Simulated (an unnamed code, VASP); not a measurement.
# Cross-check of As2S3 (amorphous As2S3) between VASP and the unnamed code

One calculation is typed for both programs; each brings its own data sets. How far apart do they land? Of the first pair: The structure shown is the start of the unnamed-code relaxation below; VASP solves that cell, so the two are compared at the walk's first step.

Calculated with the unnamed code; plane waves, with VASP 6.6.1 beside it; PBEsol.

## 1. The structure

The cell holds 120 atoms: 48 As and 72 S. Its edges and angles: a = 14.573 Å, b = 14.573 Å, c = 14.573 Å, α = 90.0°, β = 90.0°, γ = 90.0°. 120 atoms (48 As, 72 S) packed at random and pushed apart as soft spheres at 3.17 g/cm^3; MD (Langevin at fixed volume unless said) with the MACE-MP-0b2 small potential (Batatia et al., arXiv:2401.00096), steps of 3 fs: 1.5 ps at 1600 K, 1600 to 1200 K in 0.9 ps, 1200 to 300 K in 9 ps; then atoms relaxed; then 150 steps at 300 K.

## 2. The unnamed code: relaxation, PBEsol

The unnamed code runs on its default PAW (the set named soft_2) files.

The two programs are compared at the cell with which this relaxation starts, whose forces are those of its first step.

File input.yaml:

```yaml
crystal:
  lattice:
    - [14.5732, 0.0, 0.0]
    - [0.0, 14.5732, 0.0]
    - [0.0, 0.0, 14.5732]
  atoms:
    - { symbol: As, position: [0.63013, 0.23775, 0.87271] }
    - { symbol: As, position: [0.21478, 0.74969, 0.88366] }
    - { symbol: As, position: [0.21916, 0.07172, 0.55591] }
    - { symbol: As, position: [0.74514, 0.09565, 0.0] }
    - { symbol: As, position: [0.92785, 0.08541, 0.01853] }
    - { symbol: As, position: [0.47367, 0.95212, 0.23239] }
    - { symbol: As, position: [0.87547, 0.90701, 0.56306] }
    - { symbol: As, position: [0.2552, 0.91339, 0.35401] }
    - { symbol: As, position: [0.71056, 0.91503, 0.69179] }
    - { symbol: As, position: [0.59025, 0.52564, 0.82964] }
    - { symbol: As, position: [0.57656, 0.35352, 0.45974] }
    - { symbol: As, position: [0.40639, 0.20431, 0.46547] }
    - { symbol: As, position: [0.87909, 0.70275, 0.96344] }
    - { symbol: As, position: [0.84119, 0.70761, 0.23151] }
    - { symbol: As, position: [0.64388, 0.01876, 0.36147] }
    - { symbol: As, position: [0.0745, 0.41974, 0.51198] }
    - { symbol: As, position: [0.83881, 0.52269, 0.60272] }
    - { symbol: As, position: [0.53949, 0.53713, 0.58762] }
    - { symbol: As, position: [0.64319, 0.05918, 0.53142] }
    - { symbol: As, position: [0.84503, 0.90415, 0.88393] }
    - { symbol: As, position: [0.72833, 0.25869, 0.28843] }
    - { symbol: As, position: [0.17909, 0.23121, 0.60503] }
    - { symbol: As, position: [0.44324, 0.20519, 0.17289] }
    - { symbol: As, position: [0.13335, 0.10617, 0.33067] }
    - { symbol: As, position: [0.28734, 0.33629, 0.83166] }
    - { symbol: As, position: [0.31909, 0.59844, 0.7338] }
    - { symbol: As, position: [0.46261, 0.70661, 0.74063] }
    - { symbol: As, position: [0.12598, 0.18953, 0.81862] }
    - { symbol: As, position: [0.71575, 0.90833, 0.16533] }
    - { symbol: As, position: [0.4046, 0.96909, 0.90904] }
[... 84 atom lines left out ...]
    - { symbol: S, position: [0.42503, 0.48298, 0.69556] }
    - { symbol: S, position: [0.18973, 0.47172, 0.23495] }
    - { symbol: S, position: [0.74436, 0.91482, 0.31673] }
    - { symbol: S, position: [0.57294, 0.84632, 0.16851] }
    - { symbol: S, position: [0.71112, 0.3766, 0.39023] }
    - { symbol: S, position: [0.914, 0.84141, 0.01151] }
kpoints:
  mp_grid: { grid: [1, 1, 1] }
hamiltonian:
  xc: pbesol
scf:
  occupations: { method: fermi_dirac, width: 0.05 }
output:
  forces: true
relax:
  f_tol: 0.05
  max_steps: 150
  cell: {}
```

The run is started by

```
$ dft run input.yaml --threads 4 --pin off --max-ram 15872MiB --backend cpu --events-out ev --progress --plain --runs-dir out
```

Numbers of over 12 decimals in the logs are rounded to 6 here.

The log of the run:

```text
Engine: dft, aarch64-unknown-linux-gnu
Pseudopotentials: kind: paw
Pseudopotential: As, paw, valence charge 15, recommended cutoff 420 eV (normal), As.paw
Pseudopotential: S, paw, valence charge 6, recommended cutoff 420 eV (normal), S.paw
Functional definition: PBEsol
  exchange = pbesol_x
  correlation = pbesol_c
Crystal: 120 atoms, lattice volume = 3095.029 Å³
Basis set: ecut = 420 eV, 60557 PW (Γ), exchange–correlation on 200×200×200 points (8 copies of the dense FFT grid, shifted against one another)
Bands: 696, of which v1, the nominal top of the filled ones, is band 576 counted from 1 (575 counted from 0)
Symmetry: 1 space group operations
Space group: P1 (ITA 1), of the structure as read, at distance tolerance 1.5e-4 Å
k-points: 1
Non-local potential: As, projectors of the file, l = 0: 2, l = 1: 2, l = 2: 3, l = 3: 1
Non-local potential: S, projectors of the file, l = 0: 2, l = 1: 2, l = 2: 2
PAW form: soft (Blöchl's): semilocal exchange-correlation on the pseudo side does not see the compensation charge
PAW frozen core: As, regenerated for the run's functional, and the local potential with it (the file was generated under x = pbe(κ = 0.804, μ = 0.219515), c = pbe(β = 0.066725))
PAW frozen core: S, regenerated for the run's functional, and the local potential with it (the file was generated under x = pbe(κ = 0.804, μ = 0.219515), c = pbe(β = 0.066725))
PAW one-centre angular grid: As, 590 points (default); XC on 64 Gauss nodes
PAW one-centre angular grid: S, 110 points (default); XC on 64 Gauss nodes
Initial density: superposition of atomic densities (neutral atoms: chi_scale 0, normalization atom), corrected by the library's trained network
Initial wavefunctions: pseudopotential atomic-orbital guess
Functional: x = pbesol(κ = 0.804, μ = 0.123457), c = pbesol(β = 0.046)
SCF iter   1: F=—  HF=-294729.859408 eV  |F-HF|=—  |Δ(HF+E_count)|=         —  Δρ=5.37e-3  dr2=2.59e0  ethr=1.77e-3  ⟨swp⟩=6.0  Hψ=2644  notcnv=0  defer=1
preconditioner: auto → LDOS  [metal: Δε(μ)=0.070 eV  Ē_g=8.760 eV  σ=0.050 eV  W_gap=0.33  n_scr=618 (ndim 8)  ℏωp=17.3 eV  f_vac=0.109  D(μ)=23.09/eV (n_scr^D=80)  β→1.0]
SCF iter   2: F=—  HF=-294729.864175 eV  |F-HF|=—  |Δ(HF+E_count)|=   4.77e-3  Δρ=5.03e-3  dr2=2.41e0  ethr=2.25e-4  ⟨swp⟩=3.0  Hψ=1180  notcnv=0  defer=77
SCF iter   3: F=—  HF=-294729.410155 eV  |F-HF|=—  |Δ(HF+E_count)|=   4.54e-1  Δρ=1.22e-3  dr2=1.53e-1  ethr=2.09e-4  ⟨swp⟩=6.0  Hψ=953  notcnv=0  defer=77
SCF iter   4: F=—  HF=-294729.385908 eV  |F-HF|=—  |Δ(HF+E_count)|=   2.42e-2  Δρ=5.23e-4  dr2=2.77e-2  ethr=1.32e-5  ⟨swp⟩=3.0  Hψ=999  notcnv=0  defer=72
SCF iter   5: F=—  HF=-294729.382470 eV  |F-HF|=—  |Δ(HF+E_count)|=   3.44e-3  Δρ=2.86e-4  dr2=7.97e-3  ethr=2.40e-6  ⟨swp⟩=2.0  Hψ=840  notcnv=0  defer=72
SCF iter   6: F=—  HF=-294729.381574 eV  |F-HF|=—  |Δ(HF+E_count)|=   8.96e-4  Δρ=1.65e-4  dr2=2.97e-3  ethr=6.92e-7  ⟨swp⟩=2.0  Hψ=836  notcnv=0  defer=72
SCF iter   7: F=—  HF=-294729.381239 eV  |F-HF|=—  |Δ(HF+E_count)|=   3.35e-4  Δρ=8.36e-5  dr2=5.93e-4  ethr=2.57e-7  ⟨swp⟩=2.0  Hψ=822  notcnv=0  defer=72
SCF iter   8: F=—  HF=-294729.381140 eV  |F-HF|=—  |Δ(HF+E_count)|=   9.86e-5  Δρ=4.29e-5  dr2=1.46e-4  ethr=5.15e-8  ⟨swp⟩=2.0  Hψ=859  notcnv=0  defer=72
SCF iter   9: F=—  HF=-294729.381105 eV  |F-HF|=—  |Δ(HF+E_count)|=   3.57e-5  Δρ=1.97e-5  dr2=2.93e-5  ethr=1.27e-8  ⟨swp⟩=2.0  Hψ=859  notcnv=0  defer=72
SCF iter  10: F=—  HF=-294729.378106 eV  |F-HF|=—  |Δ(HF+E_count)|=   3.00e-3  Δρ=9.84e-6  dr2=7.49e-6  ethr=2.55e-9  ⟨swp⟩=2.0  Hψ=851  notcnv=0  defer=72
SCF iter  11: F=—  HF=-294729.378105 eV  |F-HF|=—  |Δ(HF+E_count)|=   7.49e-7  Δρ=4.57e-6  dr2=1.70e-6  ethr=6.50e-10  ⟨swp⟩=2.0  Hψ=840  notcnv=0  defer=72
SCF iter  12: F=—  HF=-294729.378105 eV  |F-HF|=—  |Δ(HF+E_count)|=   1.09e-7  Δρ=2.25e-6  dr2=4.62e-7  ethr=1.47e-10  ⟨swp⟩=2.0  Hψ=830  notcnv=0  defer=72
SCF iter  13: F=—  HF=-294729.378105 eV  |F-HF|=—  |Δ(HF+E_count)|=   3.68e-8  Δρ=1.35e-6  dr2=1.66e-7  ethr=4.01e-11  ⟨swp⟩=2.0  Hψ=822  notcnv=0  defer=72
SCF iter  14: F=-294729.378105 eV  HF=-294729.378105 eV  |F-HF|=4.88e-8  |Δ(HF+E_count)|=   1.62e-8  Δρ=8.07e-7  dr2=5.92e-8  ethr=8.68e-12  ⟨swp⟩=3.0  Hψ=1600  notcnv=0
SCF 1 converged in 14 iterations: F = -294729.378105 eV  dr2 = 5.92e-8
  greatest PAW one-centre occupation: 1.000 electrons in one spin orbital (limit 2), on the As atom at site 40 (counted from 0), in its partial waves of l = 2
relax step   1: F+E_penalty+E_count = -294729.37810523 eV  Δ(F+E_penalty+E_count) = +0.000e0 eV  max|allowed force component| = 1.671e0 eV/Å  Δτ_max = 0.0000 Å  P = -0.827 GPa  Ω = 3095.029 Å³  (14 SCF iters, dr2 threshold 1.00e-7 eV, accepted)
Crystal: 120 atoms, lattice volume = 3049.471 Å³
[...]
- { symbol: As, position: [0.876344, 0.682380, 0.324699] }
    - { symbol: As, position: [0.653604, 0.059875, 0.341739] }
    - { symbol: As, position: [0.087657, 0.386988, 0.522715] }
    - { symbol: As, position: [0.838450, 0.473568, 0.637054] }
    - { symbol: As, position: [0.518955, 0.531874, 0.633174] }
    - { symbol: As, position: [0.696570, 0.074974, 0.512142] }
    - { symbol: As, position: [0.841537, 0.895449, 0.894603] }
    - { symbol: As, position: [0.735826, 0.257500, 0.294644] }
    - { symbol: As, position: [0.216289, 0.216207, 0.596845] }
    - { symbol: As, position: [0.450163, 0.213900, 0.189269] }
    - { symbol: As, position: [0.147411, 0.101704, 0.311798] }
    - { symbol: As, position: [0.307571, 0.359063, 0.841640] }
    - { symbol: As, position: [0.308553, 0.611304, 0.717644] }
    - { symbol: As, position: [0.444013, 0.728185, 0.745299] }
    - { symbol: As, position: [0.118305, 0.193575, 0.789483] }
    - { symbol: As, position: [0.696695, 0.929228, 0.131340] }
    - { symbol: As, position: [0.387653, 1.034183, 0.839830] }
    - { symbol: As, position: [0.897020, 0.978494, 0.220743] }
    - { symbol: As, position: [0.301152, 0.947717, -0.00401642] }
    - { symbol: As, position: [0.493375, 0.279600, 0.673829] }
    - { symbol: As, position: [0.283824, 0.408967, 0.412959] }
    - { symbol: As, position: [0.314596, 0.348693, 0.031715] }
    - { symbol: As, position: [0.555232, 0.632034, 0.175615] }
    - { symbol: As, position: [0.349082, 0.413270, 0.200155] }
[...]
- { symbol: As, position: [0.083049, 0.526438, 0.892482] }
    - { symbol: As, position: [0.594222, 0.370615, 0.086470] }
    - { symbol: As, position: [0.411184, 0.951876, 0.685379] }
    - { symbol: As, position: [0.835965, 0.462415, 0.849713] }
    - { symbol: As, position: [0.891693, 0.482474, 0.418392] }
    - { symbol: As, position: [0.101857, 0.404685, 0.092048] }
    - { symbol: As, position: [0.663277, 0.532333, 0.266899] }
    - { symbol: As, position: [0.968109, 0.220368, 0.869975] }
    - { symbol: S, position: [0.970127, 0.078476, 0.911686] }
    - { symbol: S, position: [0.802070, 0.613203, 0.187720] }
    - { symbol: S, position: [0.844466, 0.022942, 0.538132] }
    - { symbol: S, position: [0.299687, 0.855863, 0.429380] }
    - { symbol: S, position: [0.148229, 0.347848, 0.814098] }
    - { symbol: S, position: [0.108315, 0.032351, 0.433359] }
    - { symbol: S, position: [-0.000810011, 0.374960, 0.391063] }
    - { symbol: S, position: [0.082844, 0.991061, 0.193799] }
    - { symbol: S, position: [0.542299, 0.374292, 0.864419] }
    - { symbol: S, position: [0.338705, 0.229380, 0.782486] }
    - { symbol: S, position: [0.967477, 0.895564, 0.325218] }
    - { symbol: S, position: [0.441736, 0.148931, 0.582644] }
    - { symbol: S, position: [0.119510, 0.073177, 0.097449] }
    - { symbol: S, position: [0.171081, 0.278964, 0.045162] }
    - { symbol: S, position: [0.584703, 0.182083, 0.743280] }
    - { symbol: S, position: [0.549943, 0.906447, 0.753902] }
    - { symbol: S, position: [0.154122, 0.259405, 0.462429] }
    - { symbol: S, position: [0.980202, 0.911679, 0.674060] }
    - { symbol: S, position: [0.546449, 0.518155, 0.066696] }
    - { symbol: S, position: [0.763671, 0.729791, 0.131890] }
    - { symbol: S, position: [0.416907, 0.510680, 0.401792] }
    - { symbol: S, position: [0.741018, 0.538786, 0.942651] }
    - { symbol: S, position: [0.940887, 0.122212, 0.287521] }
    - { symbol: S, position: [0.399282, 0.607054, 0.207497] }
[...]
- { symbol: S, position: [0.847698, 0.174313, 0.371696] }
    - { symbol: S, position: [0.395110, 0.355621, 0.517878] }
    - { symbol: S, position: [0.407483, 0.496702, 0.733013] }
    - { symbol: S, position: [0.203247, 0.453535, 0.223305] }
    - { symbol: S, position: [0.744798, 0.943666, 0.289721] }
    - { symbol: S, position: [0.550838, 0.862015, 0.129963] }
    - { symbol: S, position: [0.742188, 0.316407, 0.439235] }
    - { symbol: S, position: [0.926386, 0.866536, 0.025866] }
```

Elapsed: 31 min, on 4 threads of Arm Neoverse V2, shared host; peak memory 5 GiB.

## 3. VASP: single point, PBEsol, start cell, pair 1

The same cell, functional, mesh and smearing now go to VASP, with its own data sets.

Lines of VASP's logs that name or quote its potential files are left out.

File INCAR:

```
SYSTEM = As2S3
PREC = Accurate
ENCUT = 400
EDIFF = 1E-06
NELM = 120
ISMEAR = -1
SIGMA = 0.05
LREAL = Auto
ALGO = Normal
GGA = PS
NBANDS = 432
LORBIT = 11
LWAVE = .FALSE.
LCHARG = .FALSE.
ISIF = 2
LASPH = .TRUE.
GGA_COMPAT = .FALSE.
EFERMI = MIDGAP
NCORE = 4
```

File POSCAR:

```
As2S3
1.0
   14.5732000000      0.0000000000      0.0000000000
    0.0000000000     14.5732000000      0.0000000000
    0.0000000000      0.0000000000     14.5732000000
As S
48 72
Direct
    0.6301292784      0.2377514890      0.8727115527
    0.2147778113      0.7496912140      0.8836631625
    0.2191625724      0.0717206928      0.5559108501
    0.7451417671      0.0956481761      0.0000000000
    0.9278470068      0.0854102050      0.0185271594
    0.4736708479      0.9521175857      0.2323923366
    0.8754700409      0.9070073834      0.5630609612
    0.2552013285      0.9133889606      0.3540128455
    0.7105577361      0.9150289573      0.6917904098
    0.5902478522      0.5256429611      0.8296393380
    0.5765583400      0.3535187879      0.4597411687
    0.4063898114      0.2043065353      0.4654708643
    0.8790931299      0.7027488815      0.9634397387
    0.8411879340      0.7076071144      0.2315071501
    0.6438805479      0.0187604644      0.3614717427
    0.0744997667      0.4197430901      0.5119808964
    0.8388068509      0.5226923394      0.6027228062
    0.5394902973      0.5371297999      0.5876197403
    0.6431874949      0.0591771196      0.5314206900
    0.8450306041      0.9041528285      0.8839307770
    0.7283300854      0.2586871792      0.2884267011
    0.1790890127      0.2312120879      0.6050284083
    0.4432382730      0.2051917218      0.1728927072
    0.1333475146      0.1061674855      0.3306686246
    0.2873425191      0.3362885296      0.8316567398
    0.3190925809      0.5984409738      0.7337990284
    0.4626094475      0.7066121373      0.7406266297
    0.1259778223      0.1895328411      0.8186191090
    0.7157522027      0.9083317322      0.1653308813
    0.4045988527      0.9690870914      0.9090385090
[... 84 atom lines left out ...]
    0.4250267615      0.4829824610      0.6955575989
    0.1897318365      0.4717220652      0.2349518294
    0.7443595092      0.9148230999      0.3167320836
    0.5729421129      0.8463206434      0.1685079461
    0.7111204128      0.3766022562      0.3902300113
    0.9139996706      0.8414075152      0.0115074246
```

File KPOINTS:

```
Automatic mesh
0
Gamma
1 1 1
0 0 0
```

PAW data sets: As and S (PBE family, release 64).

The run is started by

```
$ mpirun -np 16 vasp_gam
```

The log of the run:

```text
[banner, memory and clock lines left out]
running   16 mpi-ranks, on    1 nodes
[...]
|                                                                             |
|               ----> ADVICE to this user running VASP <----                  |
|                                                                             |
|     You enforced a specific xc type in the INCAR file but a different       |
|     [... a line on the potential file left out ...]
|     I HOPE YOU KNOW WHAT YOU ARE DOING!                                     |
|                                                                             |

 LDA part: xc-table for (Slater+PW92), standard interpolation
 POSCAR, INCAR and KPOINTS ok, starting setup
[...]
entering main loop
       N       E                     dE             d eps       ncg     rms          rms(c)
DAV:   1     0.488654943464E+04    0.48865E+04   -0.26777E+05   872   0.113E+03
DAV:   2     0.529704201238E+02   -0.48336E+04   -0.46041E+04  1128   0.238E+02
DAV:   3    -0.540676346897E+03   -0.59365E+03   -0.57948E+03  1016   0.858E+01
DAV:   4    -0.565971750585E+03   -0.25295E+02   -0.24989E+02  1160   0.189E+01
[...]
DAV:  19    -0.552373006772E+03   -0.79841E-05   -0.70721E-06   856   0.335E-03    0.386E-03
DAV:  20    -0.552373008409E+03   -0.16376E-05   -0.11609E-06   672   0.144E-03    0.270E-03
DAV:  21    -0.552373008877E+03   -0.46740E-06   -0.48008E-07   560   0.817E-04
   1 F= -.55237301E+03 E0= -.55228046E+03  d E =-.185090E+00
```

Parts of OUTCAR (step 3):

```text
  FREE ENERGIE OF THE ION-ELECTRON SYSTEM (eV)
  ---------------------------------------------------
  free  energy   TOTEN  =      -552.3730088766 eV

  energy  without entropy=     -552.1879185338  energy(sigma->0) =     -552.28046371
```

The run ends at a pressure of -0.71 GPa, with forces up to 1.9 eV/Å.

[end of part 1 of 2]

[Lines on the potential files, build, host, timing and source positions are cut from VASP's logs without a mark.]

[Logs are printed without paths, hosts, clocks, repeated set-up lines and the standing remarks that a program may print on its own settings, such as how far it seeks lower states.]

[Hosts, paths, dates, database ids (printed as entryN), source tags and the programs' standing remarks are cut or masked in the printed files.]

[VASP runs that did not converge can be left out without a line of their own.]
